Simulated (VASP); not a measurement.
# Al16H49 (a cell with a defect) in VASP: single point with HSE06

Aim: the single point of Al16H49 (a cell with a defect) with HSE06.

All numbers are computed with VASP 6.6.1; they aren't measurements. Logs are shortened: lines on timing, memory, paths and dates and some standing lists are left out, and cuts for length are marked.

### 1 The cell of the first run

The cell holds a defect, 65 atoms: a = 9.317 Å, b = 9.317 Å, c = 9.317 Å, α = 55.60°, β = 55.60°, γ = 55.60°.

### 2 Single point, HSE06

The input, POSCAR:

```
Al16H49
1.0
    4.3454533000      2.5088486600      7.8504545300
   -4.3454533000      2.5088486600      7.8504545300
    0.0000000000     -5.0176972300      7.8504545600
Al H
16 49
Direct
    0.2532612500      0.2515445700      0.2483824800
   -0.0099785000      0.0098492100      0.0244501900
    0.2504888400      0.2525696900      0.7491698700
    0.0069944500     -0.0041447300      0.4988674400
    0.2602869200      0.7479850600      0.2420899200
    0.0023932000      0.5050263600     -0.0033061400
    0.2511247600      0.7534304800      0.7551654900
    0.0042185000      0.5005527700      0.4990904700
    0.7668765000      0.2244072400      0.2387885000
    0.5041163500      0.0006106900     -0.0025368600
    0.7547594200      0.2527658200      0.7430650500
    0.4962967100      0.0063808100      0.5019378700
    0.7498926300      0.7499115400      0.2533746900
    0.5066758900      0.5002197100     -0.0036635300
    0.7528145300      0.7497873500      0.7487062100
    0.5058223500      0.4938703600      0.4952360800
    0.2067129000      0.3757003700      0.0456959600
    0.3787485000      0.0484219100      0.2005286800
    0.4598113200      0.2944272900      0.1276599800
    0.1288590800      0.4560785700      0.2938375800
    0.2909553600      0.1299972200      0.4551428600
    0.0513737000      0.2022611200      0.3680229500
    0.2086989800      0.3775850900      0.5433134000
    0.3721537900      0.0478077000      0.7062808300
    0.4568139500      0.2910415200      0.6350118700
    0.1324689500      0.4589742900      0.7901058800
    0.2974738300      0.1215304800      0.9547092300
    0.0484319700      0.2103383900      0.8620461900
    0.2184088800      0.8568209400      0.0419659100
    0.3843209800      0.5434364100      0.2009996900
    0.4662263600      0.7939955600      0.1187840800
    0.1561415200      0.9344074500      0.3065682000
    0.3043550400      0.6162150100      0.4492014900
    0.0523411000      0.7037957200      0.3748467200
    0.2034463600      0.8794326900      0.5539189500
    0.3787353200      0.5549578800      0.6938109300
    0.4526361600      0.7995974500      0.6325885800
    0.1218492800      0.9446866700      0.8199185500
    0.3005769300      0.6136874000      0.9577535900
    0.0485659600      0.7051372000      0.8751815400
    0.7081117400      0.3895579200      0.0383010600
    0.7541342200      0.0875356500      0.1785693800
    0.9432216600      0.3180669600      0.1210975600
    0.6356900600      0.4288535300      0.3040410800
    0.8116204500      0.1080063200      0.4423436200
    0.5391907700      0.2060179600      0.3927100700
    0.7086705000      0.3744185400      0.5430796300
    0.8726413700      0.0484764200      0.6955223300
    0.9589153400      0.2986577900      0.6170042600
    0.6247163500      0.4586817300      0.7900916300
    0.8155877600      0.1264353300      0.9286062900
    0.5504808000      0.2034093300      0.8728220500
    0.7060258400      0.8807609500      0.0468658700
    0.8842463900      0.5526800300      0.2009614200
    0.9451835500      0.8065662400      0.1415618600
    0.6024275500      0.9424685600      0.3146740300
    0.7986058100      0.6256175400      0.4563352100
    0.5533552700      0.6953471700      0.3692557400
    0.7044471300      0.8741094100      0.5456923800
    0.8785448900      0.5447257500      0.7043538900
    0.9584626900      0.7926547200      0.6232995500
    0.6284752900      0.9550752100      0.7930128800
    0.7984005500      0.6317228700      0.9506077800
    0.5479987900      0.7063753700      0.8709952100
    0.0009252600      0.0646132600      0.1669555900
```

The input, INCAR.step1:

```
PREC = Accurate
ENCUT = 520
EDIFF = 1E-5
ISMEAR = 0
SIGMA = 0.01
LREAL = Auto
LASPH = T
NELM = 60
ALGO = Normal
ISIF = 2
LWAVE = T
GGA = PE
NELECT = 98.0
NBANDS = 86
LUSENCCL = F
```

The input, INCAR.step2:

```
PREC = Accurate
ENCUT = 520
EDIFF = 1E-7
ISMEAR = 0
SIGMA = 0.01
LREAL = Auto
LASPH = T
NELM = 60
ALGO = Normal
ISIF = 2
LWAVE = F
LCHARG = T
GGA = PE
LHFCALC = T
HFSCREEN = 0.2079
PRECFOCK = Fast
LELF = T
LVHAR = T
ISTART = 1
NELECT = 98.0
NBANDS = 86
LUSENCCL = F
```

The input, KPOINTS:

```
Automatic mesh
0
Gamma
  1 1 1
  0.25 0.25 0.25
```

Potentials or basis: VASP PAW PBE potentials, release 64 (Al, H).

Run with:

```
> cat potpaw_PBE.64/Al/POTCAR potpaw_PBE.64/H/POTCAR > POTCAR
> cp INCAR.step1 INCAR
> mpirun -np 1 vasp_std > vasp.out
> cp INCAR.step2 INCAR
> mpirun -np 1 vasp_std > vasp.out
```

OUTCAR:

```text
PREC = Accurate
   ENCUT = 520
   EDIFF = 1E-7
   ISMEAR = 0
   LREAL = Auto
   LASPH = T
   NELM = 60
   ISIF = 2
   GGA = PE
   LHFCALC = T
   HFSCREEN = 0.2079
   PRECFOCK = Fast
   ISTART = 1
   NELECT = 98.0

 ion  position               nearest neighbor table
   1  0.253  0.252  0.248-  21 1.72  17 1.73  18 1.74  20 1.74  22 1.74  19 1.74  12 3.17   8 3.18
                            10 3.20  14 3.20   4 3.20   6 3.20
   2  0.990  0.010  0.024-  55 1.73  65 1.73  28 1.76  51 1.78  42 1.80  29 1.81  38 1.82   9 2.73
                             5 3.11   3 3.19  13 3.21  11 3.31   7 3.35
   3  0.250  0.253  0.749-  28 1.71  24 1.73  25 1.73  23 1.73  26 1.74  27 1.75  12 3.14  16 3.16
                             8 3.16   6 3.19   2 3.19  10 3.20
   4  0.007  0.996  0.499-  48 1.70  32 1.71  35 1.73  45 1.73  61 1.74  22 1.74  15 3.19  11 3.19
                             7 3.20   1 3.20   9 3.21   5 3.21
   5  0.260  0.748  0.242-  29 1.70  32 1.71  30 1.72  33 1.75  31 1.75  34 1.75   2 3.11  14 3.14
                            10 3.17  16 3.17   8 3.20   4 3.21
   6  0.002  0.505  0.997-  43 1.66  40 1.71  63 1.73  17 1.75  54 1.75  26 1.75  15 3.17   7 3.17
                             3 3.19  13 3.19   1 3.20   9 3.31
   7  0.251  0.753  0.755-  37 1.72  35 1.72  38 1.72  39 1.73  40 1.74  36 1.76  14 3.16  12 3.17
                             6 3.17   4 3.20  16 3.31   2 3.35
   8  0.004  0.501  0.499-  49 1.72  23 1.73  57 1.73  60 1.74  20 1.74  34 1.74   3 3.16  11 3.17
                            15 3.18   1 3.18  13 3.19   5 3.20
   9  0.767  0.224  0.239-  45 1.73  42 1.73  41 1.76  43 1.78  65 1.80  46 1.81  44 1.82   2 2.73
                            12 3.11  14 3.19   4 3.21   6 3.31  16 3.35
  10  0.504  0.001  0.997-  31 1.72  52 1.73  18 1.73  62 1.74  53 1.74  27 1.74   5 3.17  15 3.18
                            13 3.20   3 3.20   1 3.20  11 3.20
  11  0.755  0.253  0.743-  51 1.66  47 1.71  49 1.73  52 1.75  50 1.75  48 1.75  16 3.17   8 3.17
                             4 3.19  14 3.19  10 3.20   2 3.31
  12  0.496  0.006  0.502-  46 1.70  56 1.71  24 1.72  37 1.74  21 1.75  59 1.75   9 3.11   3 3.14
                             1 3.17   7 3.17  15 3.20  13 3.22
  13  0.750  0.750  0.253-  54 1.70  56 1.71  58 1.72  55 1.73  57 1.74  53 1.74   8 3.19   6 3.19
                            16 3.19  10 3.20   2 3.21  12 3.22
  14  0.507  0.500  0.996-  41 1.71  30 1.73  39 1.73  64 1.73  50 1.74  19 1.75   5 3.14  15 3.16
                             7 3.16   9 3.19  11 3.19   1 3.20
  15  0.753  0.750  0.749-  63 1.72  64 1.73  61 1.73  60 1.73  62 1.74  59 1.74  14 3.16   6 3.17
                             8 3.18  10 3.18   4 3.19  12 3.20
  16  0.506  0.494  0.495-  33 1.72  44 1.72  58 1.72  25 1.73  47 1.74  36 1.76   3 3.16  11 3.17
                             5 3.17  13 3.19   7 3.31   9 3.35
  17  0.207  0.376  0.046-   1 1.73   6 1.75
  18  0.379  0.048  0.201-  10 1.73   1 1.74
  19  0.460  0.294  0.128-   1 1.74  14 1.75
[... 44 lines left out ...]
  64  0.548  0.706  0.871-  14 1.73  15 1.73
  65  0.001  0.065  0.167-   2 1.73   9 1.80

  LATTYP: Found a trigonal (rhomboedric) cell.
 ALAT       =     9.3170232536
 COS(alpha) =     0.5649433512

  Lattice vectors:

 A1 = (   4.3454533000,   2.5088486600,   7.8504545300)
 A2 = (  -4.3454533000,   2.5088486600,   7.8504545300)
 A3 = (   0.0000000000,  -5.0176972300,   7.8504545600)

Analysis of symmetry for initial positions (statically):
=====================================================================
 Subroutine PRICEL returns:
 Original cell was already a primitive cell.

 Routine SETGRP: Setting up the symmetry group for a
 trigonal (rhombohedral) supercell.

 Subroutine GETGRP returns: Found  1 space group operations
 (whereof  1 operations were pure point group operations)
 out of a pool of 12 trial point group operations.

The static configuration has the point symmetry C_1 .

Analysis of symmetry for dynamics (positions and initial velocities):
[... 187 lines left out ...]
 Subroutine IBZKPT returns following result:
 ===========================================

 Found      1 irreducible k-points:

 Following reciprocal coordinates:
            Coordinates               Weight
  0.250000  0.250000  0.250000      2.000000
   k-points           NKPTS =      1   k-points in BZ     NKDIM =      2   number of bands    NBANDS=     86
   number of dos      NEDOS =    301   number of ions     NIONS =     65
   total plane-waves  NPLWV = 343000
   dimension x,y,z NGX =    70 NGY =   70 NGZ =   70
   dimension x,y,z NGXF=   140 NGYF=  140 NGZF=  140
   ions per type =              16  49
   NGX,Y,Z   is equivalent  to a cutoff of  12.49, 12.49, 12.49 a.u.
   NGXF,Y,Z  is equivalent  to a cutoff of  24.98, 24.98, 24.98 a.u.
 SYSTEM =  unknown system
   PREC   = accura    normal or accurate (medium, high low for compatibility)
   ISTART =      1    job   : 0-new  1-cont  2-samecut
   ICHARG =      0    charge: 1-file 2-atom 10-const
   ISPIN  =      1    spin polarized calculation?
   LNONCOLLINEAR =      F non collinear calculations
   LSORBIT =      F    spin-orbit coupling
   LASPH  =      T    aspherical Exc in radial PAW
   ENCUT  =  520.0 eV  38.22 Ry    6.18 a.u.  17.32 17.32 17.32*2*pi/ulx,y,z
   NELM   =     60;   NELMIN=  2; NELMDL=  0     # of ELM steps
   EDIFF  = 0.1E-06   stopping-criterion for ELM
   LREAL  =      T    real-space projection
   EDIFFG = 0.1E-05   stopping-criterion for IOM
   NSW    =      0    number of steps for IOM
   IBRION =     -1    ionic relax: 0-MD 1-quasi-New 2-CG
   NFREE  =      0    steps in history (QN), initial steepest desc. (CG)
   ISIF   =      2    stress and relaxation
   ISYM   =      3    0-nonsym 1-usesym 2-fastsym
   POTIM  = 0.5000    time-step for ionic-motion
   TEBEG  =    0.0;   TEEND  =   0.0 temperature during run
   PSTRESS=    0.0 pullay stress
   NELECT =      98.0000    total number of electrons
   NUPDOWN=      -1.0000    fix difference up-down
   EMIN   =  10.00;   EMAX   =-10.00  energy-range for DOS
   EFERMI =   0.00;   METHOD = LEGACY
   ISMEAR =     0;   SIGMA  =   0.01  broadening in eV -4-tet -1-fermi 0-gaus
   EFERMI_NEDOS =   21; number of points for ismear=-14 and -15
   IALGO  =     38    algorithm
   IMIX   =      1    mixing-type and parameters
     AMIX     =   0.40;   BMIX     =  1.00
     AMIX_MAG =   1.60;   BMIX_MAG =  1.00
  volume/ion in A,a.u.               =       7.90        53.31
  Fermi-wavevector in a.u.,A,eV,Ry     =   0.942537  1.781136 12.087085  0.888376
  Thomas-Fermi vector in A             =   2.070156
   LORBIT       =      0    0 simple, 1 ext, 2 COOP (PROOUT), +10 PAW based schemes
   GGA     = PE    functional components
   LHFCALC =     T    Hartree Fock is set to
   PRECFOCK=fast      Normal, Fast or Accurate (Low or Medium for compatibility)
   ENCUT4O =  -1.0   cutoff for four orbital integrals eV
   NKREDX  =     1    reduce k-point grid by
   NKREDY  =     1    reduce k-point grid by
   NKREDZ  =     1    reduce k-point grid by
   AEXX    =    0.2500 exact exchange contribution
   HFSCREEN=    0.2079 screening length (either q_TF or 0.3 A-1)
   HFSCREENC=   0.2079 screening length for correlation (either q_TF or 0.3 A-1)
   ENCUTFOCK=  -1.0 apply spherical cutoff to Coloumb kernel
   IVDW    =     0    specifies the selected vdW correction
   LEPSILON=     F    determine dielectric tensor
   LRPA    =     F    only Hartree local field effects (RPA)
 non-spin polarized calculation
 Gauss-broadening in eV      SIGMA  =   0.01
  energy-cutoff  :      520.00
  volume of cell :      513.52
 maximum number of plane-waves:     13787
 NGX is ok and might be reduce to    70
  NGX = 36; NGY = 36; NGZ = 36

 number of electron      98.0000002 magnetization

 Free energy of the ion-electron system (eV)
  ---------------------------------------------------
  ext. energy  EPLUGINS =         0.00000000
  ---------------------------------------------------
  free energy    TOTEN  =      -252.62557173 eV

  energy without entropy =     -252.62557173  energy(sigma->0) =     -252.62557173

 E-fermi :   2.0148     XC(G=0):  -7.6076

 val. band max:        1.9679400096   @ k =   0.2500   0.2500   0.2500
 cond. band min:       4.8414565847   @ k =   0.2500   0.2500   0.2500
 fundamental gap:      2.8735165751
 Fermi energy:         2.0147950084

 k-point     1 :       0.2500    0.2500    0.2500
  band No.  band energies     occupation
      1      -9.1717      2.00000
      2      -7.9589      2.00000
      3      -6.9050      2.00000
      4      -6.7566      2.00000
      5      -6.6888      2.00000
      6      -6.5879      2.00000
[... 53 lines left out ...]
     60       7.1136      0.00000
     61       7.5032      0.00000
 [bands above 61 left out]

------------------------ aborting loop because EDIFF is reached ----------------------------------------

  FORCE on cell =-STRESS in cart. coord.  units (eV):
  Direction    XX          YY          ZZ          XY          YZ          ZX
  --------------------------------------------------------------------------------------
  -------------------------------------------------------------------------------------
  Total        6.3005862      8.2977782     -5.8715433     -1.7259745      0.4715952      1.0798625
  in kB       19.6578466     25.8890910    -18.3192314     -5.3850453      1.4713785      3.3691739
  external PRESSURE =       9.0759021 kB  Pullay stress =       0.0000000 kB

 VOLUME and BASIS-vectors are now :
 -----------------------------------------------------------------------------
  energy-cutoff  :      520.00
  volume of cell :      513.52
      direct lattice vectors                 reciprocal lattice vectors
     4.345453300  2.508848660  7.850454530     0.115062794  0.066431536  0.042460386
    -4.345453300  2.508848660  7.850454530    -0.115062794  0.066431536  0.042460386
     0.000000000 -5.017697230  7.850454560     0.000000000 -0.132863071  0.042460387

 POSITION                                       TOTAL-FORCE (eV/Angst)
 -----------------------------------------------------------------------------------
      0.00746      0.02017      5.91287         0.006622     -0.003615     -0.013905
      4.25929      2.38584      8.04138        -0.072419     -0.075380      0.048869
     -0.00904     -2.49701      9.83056         0.008003     -0.032150     -0.018219
     -4.29705      0.01283     11.78916         0.006732      0.016195     -0.011478
     -2.11927      1.31487      9.81591        -0.000224      0.010218     -0.005809
     -2.18417     -3.72807     11.80797         0.012518     -0.055527     -0.036059
[... 57 lines left out ...]
     -0.68822     -1.22336     16.68512         0.140814      0.010163      0.013665
     -0.27675     -0.67331      1.82518        -0.095689      0.036802     -0.223017
 -----------------------------------------------------------------------------------
    total drift:                                0.000846      0.002360     -0.008242

  FREE ENERGIE OF THE ION-ELECTRON SYSTEM (eV)
  ---------------------------------------------------
  free  energy   TOTEN  =      -252.6255717315 eV

  energy  without entropy=     -252.6255717315  energy(sigma->0) =     -252.62557173
```

Run time: 3.3 min. Hardware: 1 × NVIDIA H100 80GB with 1 thread of AMD EPYC 7R13 (Zen 3), shared host; peak memory 1.5 GiB.

What came out:

```yaml
Free_energy: -252.6256 eV
Largest_force: 0.252 eV/Å
```

Forces in eV/Å, atoms in the order of the input:
```
Al   0.007 -0.004 -0.014
Al  -0.072 -0.075  0.049
Al   0.008 -0.032 -0.018
Al   0.007  0.016 -0.011
Al   0.000  0.010 -0.006
Al   0.013 -0.056 -0.036
Al  -0.029  0.006  0.019
Al   0.003  0.010 -0.011
Al   0.090  0.023 -0.058
Al  -0.002 -0.005  0.011
Al   0.050 -0.044  0.039
Al  -0.004  0.008  0.004
Al  -0.023  0.005  0.013
Al   0.023 -0.021  0.018
Al  -0.014  0.006  0.010
Al   0.010  0.030 -0.025
H   -0.059 -0.111  0.018
H   -0.072  0.122  0.002
H   -0.140  0.004 -0.017
H    0.070 -0.121  0.001
H    0.066  0.118 -0.004
H    0.132 -0.011  0.018
H   -0.078 -0.116 -0.011
H   -0.066  0.120  0.008
H   -0.152  0.022 -0.024
H    0.066 -0.136 -0.008
H    0.065  0.124  0.016
H    0.130  0.029  0.048
H   -0.007 -0.146  0.078
H   -0.072  0.116 -0.005
H   -0.136  0.003  0.005
H    0.060 -0.132 -0.024
H    0.089  0.120  0.026
H    0.137 -0.012 -0.015
H   -0.061 -0.114 -0.012
H   -0.051  0.087  0.000
H   -0.147 -0.018 -0.024
H    0.102 -0.051 -0.047
H    0.057  0.141  0.025
H    0.141 -0.015 -0.003
H   -0.094 -0.098 -0.054
H    0.029  0.093  0.232
H   -0.129  0.095  0.083
H   -0.012 -0.115  0.048
H    0.060  0.091  0.032
H    0.132 -0.059 -0.080
H   -0.057 -0.130  0.003
H   -0.043  0.136  0.010
H   -0.140  0.024  0.014
H    0.083 -0.121  0.009
H   -0.024  0.165 -0.087
H    0.126 -0.008 -0.017
H   -0.056 -0.119 -0.016
H   -0.094  0.108 -0.011
H   -0.112 -0.003 -0.027
H    0.083 -0.118  0.019
H    0.075  0.114 -0.006
H    0.130 -0.002  0.015
H   -0.056 -0.125  0.015
H   -0.073  0.127 -0.001
H   -0.136 -0.010  0.006
H    0.070 -0.122 -0.001
H    0.052  0.130 -0.013
H    0.141  0.010  0.014
H   -0.096  0.037 -0.223
```

Levels at points of the mesh, in eV from the Fermi level:
| k point | band 46 | band 47 | band 48 | band 49 | band 50 | band 51 | band 52 | band 53 |
| --- | --- | --- | --- | --- | --- | --- | --- | --- |
| (0.25, 0.25, 0.25) | -1.82 | -1.70 | -1.29 | -0.05 | 2.83 | 3.45 | 3.51 | 3.68 |

Caveat: the k points lie up to 0.88 Å⁻¹ apart, too coarse for converged energies, forces and pressures; the cell carries a net charge on a neutralising background, which shifts energy and pressure; the cell is charged against a uniform background, so pressure and absolute levels hang on convention; the PAW data sets were made with another functional, which shifts forces and pressure a little.
